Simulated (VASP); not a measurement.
# CdPd (P4/mmm) in VASP: notebook

CdPd is run at these levels: PBEsol; tasks: electric field gradients.

All numbers are computed with VASP 6.6.1; they aren't measurements. Logs are shortened: lines on timing, memory, paths and dates and some standing lists are left out, and cuts for length are marked.

### Step 1. The cell of the first run

It takes space group P4/mmm (No. 123, tetragonal). Conventional cell: a = 3.028 Å, b = 3.028 Å, c = 3.595 Å, α = 90.00°, β = 90.00°, γ = 90.00°. Within 3.7 Å of Cd (site symmetry 4/mmm) lie 8 Pd at 2.80 Å and 6 Cd at 3.03 to 3.59 Å. Within 3.7 Å of Pd (site symmetry 4/mmm) lie 8 Cd at 2.80 Å and 6 Pd at 3.03 to 3.59 Å.

### Step 2. Electric field gradients, PBEsol (zz strain of -1 %)

File INCAR:

```
SYSTEM = CdPd
PREC = Accurate
ENCUT = 520
EDIFF = 1E-8
ISMEAR = -1
SIGMA = 0.05
LREAL = .FALSE.
LASPH = .TRUE.
NELM = 80
ALGO = Normal
ISIF = 2
LWAVE = .FALSE.
LCHARG = .FALSE.
GGA = PS
LEFG = .TRUE.
NBANDS = 18
```

File KPOINTS:

```
Automatic mesh
0
G
  11 11 9
  0 0 0
```

File POSCAR:

```
CdPd
1.0
    3.0276000000      0.0000000000      0.0000000000
    0.0000000000      3.0276000000      0.0000000000
    0.0000000000      0.0000000000      3.5946900000
Cd Pd
1 1
Direct
    0.0000000000      0.0000000000      0.0000000000
    0.5000000000      0.5000000000      0.5000000000
```

Potentials or basis: VASP PAW PBE potentials, release 64 (Cd, Pd).

Started as:

```
> cat potpaw_PBE.64/Cd/POTCAR potpaw_PBE.64/Pd/POTCAR > POTCAR
> mpirun -np 1 vasp_std > vasp.out
```

OUTCAR:

```text
SYSTEM = CdPd
   PREC = Accurate
   ENCUT = 520
   EDIFF = 1E-8
   ISMEAR = -1
   LREAL = .FALSE.
   LASPH = .TRUE.
   NELM = 80
   ISIF = 2
   GGA = PS

 ion  position               nearest neighbor table
   1  0.000  0.000  0.000-   2 2.80   2 2.80   2 2.80   2 2.80   2 2.80   2 2.80   2 2.80   2 2.80

   2  0.500  0.500  0.500-   1 2.80   1 2.80   1 2.80   1 2.80   1 2.80   1 2.80   1 2.80   1 2.80

  LATTYP: Found a simple tetragonal cell.
 ALAT       =     3.0276000000
 C/A-ratio  =     1.1873067776

  Lattice vectors:

 A1 = (   3.0276000000,   0.0000000000,   0.0000000000)
 A2 = (   0.0000000000,   3.0276000000,   0.0000000000)
 A3 = (   0.0000000000,   0.0000000000,   3.5946900000)

Analysis of symmetry for initial positions (statically):
=====================================================================
 Subroutine PRICEL returns:
 Original cell was already a primitive cell.

 Routine SETGRP: Setting up the symmetry group for a
 simple tetragonal supercell.

 Subroutine GETGRP returns: Found 16 space group operations
 (whereof 16 operations were pure point group operations)
 out of a pool of 16 trial point group operations.

The static configuration has the point symmetry D_4h.

Analysis of symmetry for dynamics (positions and initial velocities):
=====================================================================
 Subroutine PRICEL returns:
 Original cell was already a primitive cell.

 Routine SETGRP: Setting up the symmetry group for a
 simple tetragonal supercell.

 Subroutine GETGRP returns: Found 16 space group operations
 (whereof 16 operations were pure point group operations)
 out of a pool of 16 trial point group operations.

The dynamic configuration has the point symmetry D_4h.

 Subroutine INISYM returns: Found 16 space group operations
 (whereof 16 operations are pure point group operations),
 and found     1 'primitive' translations

----------------------------------------------------------------------------------------

                                     Primitive cell

  volume of cell :      32.9502

  direct lattice vectors                    reciprocal lattice vectors
     3.027600000  0.000000000  0.000000000     0.330294623  0.000000000  0.000000000
     0.000000000  3.027600000  0.000000000     0.000000000  0.330294623  0.000000000
     0.000000000  0.000000000  3.594690000     0.000000000  0.000000000  0.278188105

  length of vectors
     3.027600000  3.027600000  3.594690000     0.330294623  0.330294623  0.278188105

  position of ions in fractional coordinates (direct lattice)
     0.000000000  0.000000000  0.000000000
     0.500000000  0.500000000  0.500000000

  ion indices of the primitive-cell ions
   primitive index   ion index
                 1           1
                 2           2

----------------------------------------------------------------------------------------

 KPOINTS: Automatic mesh

Automatic generation of k-mesh.
 Grid dimensions read from file:
 generate k-points for:   11   11    9

 Generating k-lattice:

  Cartesian coordinates                     Fractional coordinates (reciprocal lattice)
     0.030026784  0.000000000  0.000000000     0.090909091  0.000000000  0.000000000
     0.000000000  0.030026784  0.000000000     0.000000000  0.090909091  0.000000000
     0.000000000  0.000000000  0.030909789     0.000000000  0.000000000  0.111111111

  Length of vectors
     0.030026784  0.030026784  0.030909789

  Shift w.r.t. Gamma in fractional coordinates (k-lattice)
     0.000000000  0.000000000  0.000000000

 Subroutine IBZKPT returns following result:
 ===========================================

 Found    105 irreducible k-points:

 Following reciprocal coordinates:
            Coordinates               Weight
  0.000000  0.000000  0.000000      1.000000
  0.090909  0.000000  0.000000      4.000000
  0.181818  0.000000  0.000000      4.000000
  0.272727  0.000000  0.000000      4.000000
  0.363636  0.000000  0.000000      4.000000
  0.454545  0.000000  0.000000      4.000000
[... 16 lines left out ...]
  0.090909  0.000000  0.111111      8.000000
  0.181818  0.000000  0.111111      8.000000
 [... further k-points ...]
   k-points           NKPTS =    105   k-points in BZ     NKDIM =    105   number of bands    NBANDS=     18
   number of dos      NEDOS =    301   number of ions     NIONS =      2
   total plane-waves  NPLWV =  16128
   dimension x,y,z NGX =    24 NGY =   24 NGZ =   28
   dimension x,y,z NGXF=    48 NGYF=   48 NGZF=   56
   ions per type =               1   1
   NGX,Y,Z   is equivalent  to a cutoff of  13.18, 13.18, 12.95 a.u.
   NGXF,Y,Z  is equivalent  to a cutoff of  26.36, 26.36, 25.90 a.u.
 SYSTEM =  CdPd
   PREC   = accura    normal or accurate (medium, high low for compatibility)
   ISTART =      0    job   : 0-new  1-cont  2-samecut
   ICHARG =      2    charge: 1-file 2-atom 10-const
   ISPIN  =      1    spin polarized calculation?
   LNONCOLLINEAR =      F non collinear calculations
   LSORBIT =      F    spin-orbit coupling
   LASPH  =      T    aspherical Exc in radial PAW
   ENCUT  =  520.0 eV  38.22 Ry    6.18 a.u.   5.63  5.63  6.68*2*pi/ulx,y,z
   NELM   =     80;   NELMIN=  2; NELMDL= -5     # of ELM steps
   EDIFF  = 0.1E-07   stopping-criterion for ELM
   LREAL  =      F    real-space projection
   EDIFFG = 0.1E-06   stopping-criterion for IOM
   NSW    =      0    number of steps for IOM
   IBRION =     -1    ionic relax: 0-MD 1-quasi-New 2-CG
   NFREE  =      0    steps in history (QN), initial steepest desc. (CG)
   ISIF   =      2    stress and relaxation
   ISYM   =      2    0-nonsym 1-usesym 2-fastsym
   POTIM  = 0.5000    time-step for ionic-motion
   TEBEG  =    0.0;   TEEND  =   0.0 temperature during run
   PSTRESS=    0.0 pullay stress
   NELECT =      22.0000    total number of electrons
   NUPDOWN=      -1.0000    fix difference up-down
   EMIN   =  10.00;   EMAX   =-10.00  energy-range for DOS
   EFERMI =   0.00;   METHOD = LEGACY
   ISMEAR =    -1;   SIGMA  =   0.05  broadening in eV -4-tet -1-fermi 0-gaus
   EFERMI_NEDOS =   21; number of points for ismear=-14 and -15
   IALGO  =     38    algorithm
   IMIX   =      4    mixing-type and parameters
     AMIX     =   0.40;   BMIX     =  1.00
     AMIX_MAG =   1.60;   BMIX_MAG =  1.00
  volume/ion in A,a.u.               =      16.48       111.18
  Fermi-wavevector in a.u.,A,eV,Ry     =   1.430857  2.703928 27.855913  2.047352
  Thomas-Fermi vector in A             =   2.550657
   LORBIT       =      0    0 simple, 1 ext, 2 COOP (PROOUT), +10 PAW based schemes
   GGA     = PS    functional components
   LHFCALC =     F    Hartree Fock is set to
   AEXX    =    0.0000 exact exchange contribution
   IVDW    =     0    specifies the selected vdW correction
   LEPSILON=     F    determine dielectric tensor
   LRPA    =     F    only Hartree local field effects (RPA)
 non-spin polarized calculation
  energy-cutoff  :      520.00
  volume of cell :       32.95
 maximum number of plane-waves:       904
 NGX is ok and might be reduce to    24
   NGX = 11   NGY = 11   NGZ = 13

 number of electron      21.9999991 magnetization

 Free energy of the ion-electron system (eV)
  ---------------------------------------------------
  ext. energy  EPLUGINS =         0.00000000
  ---------------------------------------------------
  free energy    TOTEN  =        -7.99168387 eV

  energy without entropy =       -7.98840162  energy(sigma->0) =       -7.99004274

 E-fermi :   6.3614     XC(G=0): -12.6967

 val. band max:        6.3543996611   @ k =   0.2727   0.1818   0.4444
 cond. band min:       6.4497081533   @ k =   0.4545   0.4545   0.1111
 fundamental gap:      0.0953084921
 Fermi energy:         6.3614090223

 k-point     1 :       0.0000    0.0000    0.0000
  band No.  band energies     occupation
      1      -3.0492      2.00000
      2      -2.9020      2.00000
      3      -2.3878      2.00000
      4      -1.9835      2.00000
      5      -1.9835      2.00000
      6      -1.7377      2.00000
[... 10 lines left out ...]
     17      21.2396      0.00000
     18      22.8427      0.00000
[... 463 lines left out ...]
 k-point    24 :       0.1818    0.0000    0.1111
  band No.  band energies     occupation
      1      -2.8986      2.00000
      2      -2.5994      2.00000
      3      -2.1738      2.00000
      4      -1.9503      2.00000
      5      -1.8347      2.00000
      6      -1.5673      2.00000
[... 10 lines left out ...]
     17      21.7134      0.00000
     18      23.5391      0.00000

 [... further k-points ...]

------------------------ aborting loop because EDIFF is reached ----------------------------------------

  FORCE on cell =-STRESS in cart. coord.  units (eV):
  Direction    XX          YY          ZZ          XY          YZ          ZX
  --------------------------------------------------------------------------------------
  -------------------------------------------------------------------------------------
  Total        0.0856635      0.0856635      0.3785276      0.0000000      0.0000000      0.0000000
  in kB        4.1653140      4.1653140     18.4055865      0.0000000      0.0000000      0.0000000
  external PRESSURE =       8.9120715 kB  Pullay stress =       0.0000000 kB

 VOLUME and BASIS-vectors are now :
 -----------------------------------------------------------------------------
  energy-cutoff  :      520.00
  volume of cell :       32.95
      direct lattice vectors                 reciprocal lattice vectors
     3.027600000  0.000000000  0.000000000     0.330294623  0.000000000  0.000000000
     0.000000000  3.027600000  0.000000000     0.000000000  0.330294623  0.000000000
     0.000000000  0.000000000  3.594690000     0.000000000  0.000000000  0.278188105

 POSITION                                       TOTAL-FORCE (eV/Angst)
 -----------------------------------------------------------------------------------
      0.00000      0.00000      0.00000         0.000000      0.000000      0.000000
      1.51380      1.51380      1.79734         0.000000      0.000000      0.000000
 -----------------------------------------------------------------------------------
    total drift:                                0.000000      0.000000     -0.000000

  FREE ENERGIE OF THE ION-ELECTRON SYSTEM (eV)
  ---------------------------------------------------
  free  energy   TOTEN  =        -7.9916838672 eV

  energy  without entropy=       -7.9884016213  energy(sigma->0) =       -7.99004274

 Electric field gradients (V/A^2)
---------------------------------------------------------------------
 ion       V_xx      V_yy      V_zz      V_xy      V_xz      V_yz
---------------------------------------------------------------------
   1      16.525    16.525   -33.049    -0.000     0.000    -0.000
   2     -11.870   -11.870    23.739    -0.000    -0.000    -0.000
---------------------------------------------------------------------

 Electric field gradients after diagonalization (V/A^2)
 (convention: |V_zz| > |V_xx| > |V_yy|)
----------------------------------------------------------------------
 ion       V_xx      V_yy      V_zz     asymmetry (V_yy - V_xx)/ V_zz
----------------------------------------------------------------------
   1      16.525    16.525   -33.049       0.000
   2     -11.870   -11.870    23.739       0.000
----------------------------------------------------------------------

           NMR quadrupolar parameters

 Cq : quadrupolar parameter    Cq=e*Q*V_zz/h
 eta: asymmetry parameters     (V_yy - V_xx)/ V_zz
 Q  : nuclear electric quadrupole moment in mb (millibarn)
----------------------------------------------------------------------
 ion       Cq(MHz)       eta       Q (mb)
----------------------------------------------------------------------
   1      -0.080       0.000       1.000
   2       0.057       0.000       1.000
----------------------------------------------------------------------
```

It took 17 s on 1 thread of Intel Xeon 8481C, shared host; peak memory 0.19 GiB.

Results:

```
Free energy                             : -7.9917 eV
Pressure                                : 0.9 GPa
Band gap on the k mesh                  : zero (bands 11 and 12 overlap by 5.09 eV)
Largest electric field gradient by atom : Cd -33.0; Pd +23.7 V/Å²
```

Stress tensor (GPa, compression positive):
```
0.42 0.00 0.00
0.00 0.42 0.00
0.00 0.00 1.84
```

Levels at points of the mesh, in eV from the Fermi level:
| k point | band 7 | band 8 | band 9 | band 10 | band 11 | band 12 | band 13 | band 14 | band 15 | band 16 |
| --- | --- | --- | --- | --- | --- | --- | --- | --- | --- | --- |
| (0.00, 0.00, 0.00) | -3.58 | -3.18 | -1.76 | -1.76 | -1.50 | 3.24 | 8.08 | 8.08 | 9.54 | 14.67 |

Electric field gradients, principal values (V/Å²):
```csv
atom,least,middle,greatest (by size)
1 Cd,16.525,16.525,-33.049
2 Pd,-11.870,-11.870,23.739
```

Caveat: the cell differs from its parent crystal (zz strain of -1 %); without QUAD_EFG the Cq values of the log hold for a quadrupole moment of 1 mb, not for the nuclei; the PAW data sets were made with another functional, which shifts forces and pressure a little.

### Step 3. Electric field gradients, PBEsol (16.31 Å³/atom)

This run uses another cell than the first one, of 16.31 Å³/atom.

File INCAR:

```
  ALGO = Normal
  EDIFF = 1E-8
  ENCUT = 520
  GGA = PS
  ISIF = 2
  ISMEAR = -1
  LASPH = True
  LCHARG = False
  LEFG = True
  LREAL = False
  LWAVE = False
  NBANDS = 18
  NELM = 60
  PREC = Accurate
  SIGMA = 0.05
```

File KPOINTS:

```
k-points
0
Gamma
  11 11 9
```

File POSCAR:

```
CdPd
1.0
    3.0072799247      0.0000000000      0.0000000000
    0.0000000000      3.0072799247      0.0000000000
    0.0000000000      0.0000000000      3.6066301382
Cd Pd
1 1
Direct
    0.0000000000      0.0000000000      0.0000000000
    0.5000000000      0.5000000000      0.5000000000
```

Potentials or basis: VASP PAW PBE potentials, release 64 (Cd, Pd).

Started as:

```
> cat potpaw_PBE.64/Cd/POTCAR potpaw_PBE.64/Pd/POTCAR > POTCAR
> mpirun -np 1 vasp_std > vasp.out
```

OUTCAR:

```text
EDIFF = 1E-8
   ENCUT = 520
   GGA = PS
   ISIF = 2
   ISMEAR = -1
   LASPH = True
   LREAL = False
   NELM = 60
   PREC = Accurate

 ion  position               nearest neighbor table
   1  0.000  0.000  0.000-   2 2.79   2 2.79   2 2.79   2 2.79   2 2.79   2 2.79   2 2.79   2 2.79

   2  0.500  0.500  0.500-   1 2.79   1 2.79   1 2.79   1 2.79   1 2.79   1 2.79   1 2.79   1 2.79

  LATTYP: Found a simple tetragonal cell.
 ALAT       =     3.0072799247
 C/A-ratio  =     1.1992997754

  Lattice vectors:

 A1 = (   3.0072799247,   0.0000000000,   0.0000000000)
[... 717 lines left out ...]
  ---------------------------------------------------
  free  energy   TOTEN  =        -7.9898601611 eV

  energy  without entropy=       -7.9867646517  energy(sigma->0) =       -7.98831241

 Electric field gradients (V/A^2)
---------------------------------------------------------------------
 ion       V_xx      V_yy      V_zz      V_xy      V_xz      V_yz
---------------------------------------------------------------------
   1      16.837    16.837   -33.674     0.000    -0.000    -0.000
   2     -14.018   -14.018    28.036     0.000     0.000    -0.000
---------------------------------------------------------------------

 Electric field gradients after diagonalization (V/A^2)
 (convention: |V_zz| > |V_xx| > |V_yy|)
----------------------------------------------------------------------
 ion       V_xx      V_yy      V_zz     asymmetry (V_yy - V_xx)/ V_zz
----------------------------------------------------------------------
   1      16.837    16.837   -33.674       0.000
   2     -14.018   -14.018    28.036       0.000
----------------------------------------------------------------------

           NMR quadrupolar parameters

 Cq : quadrupolar parameter    Cq=e*Q*V_zz/h
 eta: asymmetry parameters     (V_yy - V_xx)/ V_zz
 Q  : nuclear electric quadrupole moment in mb (millibarn)
----------------------------------------------------------------------
 ion       Cq(MHz)       eta       Q (mb)
----------------------------------------------------------------------
   1      -0.081       0.000       1.000
   2       0.068       0.000       1.000
----------------------------------------------------------------------
```

It took 27 s on 1 thread of Intel Xeon 6975P-C (Granite Rapids), shared host; peak memory 0.18 GiB.

What came out:

| Quantity | Value |
| --- | --- |
| Free energy | -7.9899 eV |
| Pressure | 2.4 GPa |
| Band gap on the k mesh | zero (bands 11 and 12 overlap by 5.14 eV) |
| Largest electric field gradient by atom | Cd -33.7; Pd +28.0 V/Å² |

Stress tensor (GPa, compression positive):
```
2.05 0.00 0.00
0.00 2.05 0.00
0.00 0.00 3.01
```

Electric field gradients, principal values (V/Å²):
| atom | least | middle | greatest (by size) |
| --- | --- | --- | --- |
| 1 Cd | 16.837 | 16.837 | -33.674 |
| 2 Pd | -14.018 | -14.018 | 28.036 |

Caveat: without QUAD_EFG the Cq values of the log hold for a quadrupole moment of 1 mb, not for the nuclei; the PAW data sets were made with another functional, which shifts forces and pressure a little.

(Continued in part 2 of 3.)

The gap in the log of VASP goes by the Fermi energy; the results here count the filled bands.